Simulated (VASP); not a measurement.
# GaN: molecular dynamics at constant enthalpy

GaN, P6_3mc (no. 186), 8 atoms in the cell. PBE, molecular dynamics; PAW potentials Ga, N (PBE set).

Ensemble: NpH; Starting temperature (K): 600.

## Input

INCAR:
```
GGA      = PE             # functional
PREC     = Normal         # precision mode
ENCUT    = 520            # plane-wave cutoff, eV
EDIFF    = 1E-5           # SCF threshold, eV
NELMIN   = 4            
NELM     = 60             # most SCF steps
ALGO     = Normal         # electronic algorithm
LREAL    = Auto         
LASPH    = T              # aspherical terms in the spheres
ISMEAR   = 0              # smearing method
SIGMA    = 0.05           # smearing width, eV
ISYM     = 0            
LWAVE    = F              # write WAVECAR
LCHARG   = F              # write CHGCAR
IBRION   = 0              # ionic algorithm
NSW      = 100            # ionic steps
POTIM    = 1.0            # step
TEBEG    = 600          
ISIF     = 3              # what is computed and relaxed
MDALGO   = 3            
LANGEVIN_GAMMA= 0 0          
LANGEVIN_GAMMA_L= 0            
PMASS    = 50           
RANDOM_SEED= 385713 0 0   
KPAR     = 4             
```

KPOINTS:
```
k-points
0
Gamma
  3 2 2
```

POSCAR:
```
GaN
1.0
    3.1800000000      0.0000000000      0.0000000000
    0.0000000000      5.5079215680      0.0000000000
    0.0000000000      0.0000000000      5.1660000000
Ga N
4 4
Direct
    0.5000000000      0.1666666666      0.5000000000
    0.0000000001      0.6666666666      0.5000000000
    0.0000000000      0.3333333333      0.0000000000
    0.4999999999      0.8333333333      0.0000000000
    0.5000000000      0.1666666666      0.8750000000
    0.0000000001      0.6666666666      0.8750000000
    0.0000000000      0.3333333333      0.3750000000
    0.4999999999      0.8333333333      0.3750000000
```

Commands:
```
cat potpaw_PBE.64/Ga/POTCAR potpaw_PBE.64/N/POTCAR > POTCAR
mpirun -np 4 vasp_std > vasp.out
```

## Result

- Mean volume (Å³/atom): 12.326
- Mean temperature (K): 362
- Standard error of the mean temperature (K): 31.4
- Rise of the mean potential energy above the start (meV/atom): 24.5
- Standard error of the mean volume (Å³/atom): 0.2464
- Mean pressure (GPa): -2.33
- Electronic steps per ionic step after the first: 4.6

Course of the run:

| Time (fs) | Temperature (K) | Potential energy less the first (meV/atom) | Volume (Å³/atom) |
|---|---|---|---|
| 1 | 496 | 0.0 | 11.310 |
| 9 | 361 | 24.2 | 11.466 |
| 16 | 358 | 24.7 | 11.723 |
| 24 | 512 | -2.6 | 12.092 |
| 31 | 438 | 10.6 | 12.413 |
| 39 | 261 | 42.3 | 12.706 |
| 47 | 230 | 47.9 | 12.868 |
| 54 | 318 | 32.1 | 12.879 |
| 62 | 405 | 16.7 | 12.742 |
| 70 | 430 | 12.4 | 12.473 |
| 77 | 398 | 17.9 | 12.176 |
| 85 | 388 | 19.8 | 11.841 |
| 92 | 415 | 15.1 | 11.617 |
| 100 | 329 | 30.6 | 11.518 |

REPORT:
```
MDALGO =   3
        LANGEVIN_GAMMA =     0.000    0.000
      LANGEVIN_GAMMA_L =     0.000
               SCALING =       0
                 CNEXP =     9.000   14.000
                 PMASS =    50.00000
   LATTICE_CONSTRAINTS =   T T T (X,Y,Z) = 9 degree(s) of freedom
           RANDOM_SEED =            385713                0                0

   original number of atomic DOF:         24
   number of independent constraints:      0
   number of active DOF:                  24

========================================
         MD step No.       1
========================================

  Atomic velocities initialized by STEP_tb

  Lattice velocities initialized by STEP_tb

   p_b>      0.000    134.864      7.324    142.188

   t_b>    600.000    599.279    219.247    495.634

  >Energies
                    E_tot             E_pot             E_kin               EPS                ES
   e_b>   -0.47515338E+02   -0.48220064E+02    0.70472601E+00    0.00000000E+00    0.00000000E+00

           RANDOM_SEED =            385713              132                0

[... steps left out ...]

========================================
         MD step No.     100
========================================

   p_b>      0.000    101.561      4.457    106.018

   t_b>    600.000    362.199    238.675    328.511

  >Energies
                    E_tot             E_pot             E_kin               EPS                ES
   e_b>   -0.47507861E+02   -0.47974960E+02    0.46709897E+00    0.00000000E+00    0.00000000E+00

           RANDOM_SEED =            385713             6666                0
```

OSZICAR:
```
N       E                     dE             d eps       ncg     rms          rms(c)
DAV:   1     0.148160438926E+03    0.14816E+03   -0.14948E+04   336   0.137E+03
DAV:   2    -0.449060370756E+02   -0.19307E+03   -0.18405E+03   466   0.261E+02
DAV:   3    -0.566528727004E+02   -0.11747E+02   -0.11643E+02   416   0.712E+01
DAV:   4    -0.568418830380E+02   -0.18901E+00   -0.18858E+00   425   0.922E+00
DAV:   5    -0.568463897011E+02   -0.45067E-02   -0.45053E-02   419   0.124E+00    0.190E+01
DAV:   6    -0.483890467852E+02    0.84573E+01   -0.38502E+01   406   0.338E+01    0.770E+00
DAV:   7    -0.483338660922E+02    0.55181E-01   -0.17547E+00   391   0.790E+00    0.434E+00
DAV:   8    -0.482247722906E+02    0.10909E+00   -0.10489E-01   381   0.263E+00    0.816E-01
DAV:   9    -0.482191258406E+02    0.56464E-02   -0.14956E-02   427   0.819E-01    0.223E-01
DAV:  10    -0.482201617679E+02   -0.10359E-02   -0.41614E-03   408   0.354E-01    0.102E-01
DAV:  11    -0.482200649900E+02    0.96778E-04   -0.12708E-03   411   0.205E-01    0.181E-02
DAV:  12    -0.482200639757E+02    0.10142E-05   -0.78540E-05   391   0.643E-02
[... left out ...]
     97 T=   366. E= -.47508358E+02 F= -.48028589E+02 E0= -.48028589E+02  EK= 0.52023E+00 SP= 0.00E+00 SK= 0.00E+00
     99 T=   340. E= -.47507978E+02 F= -.47991201E+02 E0= -.47991201E+02  EK= 0.48322E+00 SP= 0.00E+00 SK= 0.00E+00
[... last step whole ...]
       N       E                     dE             d eps       ncg     rms          rms(c)
DAV:   1    -0.479749767746E+02    0.16224E-01   -0.90102E-04   482   0.112E+00    0.346E-02
DAV:   2    -0.479749785908E+02   -0.18162E-05   -0.27189E-04   401   0.122E-01    0.241E-02
DAV:   3    -0.479749606421E+02    0.17949E-04   -0.41016E-05   385   0.447E-02    0.557E-03
DAV:   4    -0.479749602169E+02    0.42522E-06   -0.54495E-06   268   0.178E-02
    100 T=   329. E= -.47507861E+02 F= -.47974960E+02 E0= -.47974960E+02  EK= 0.46710E+00 SP= 0.00E+00 SK= 0.00E+00
```

Limits: 100 fs of 8 atoms are too short for converged averages; the cell is only 3.2 Å across, so each atom moves in step with near copies of itself.

VASP 6.6.1 took 150 s on 4 cores (AMD EPYC 9R45 (Zen 5)), a shared host.
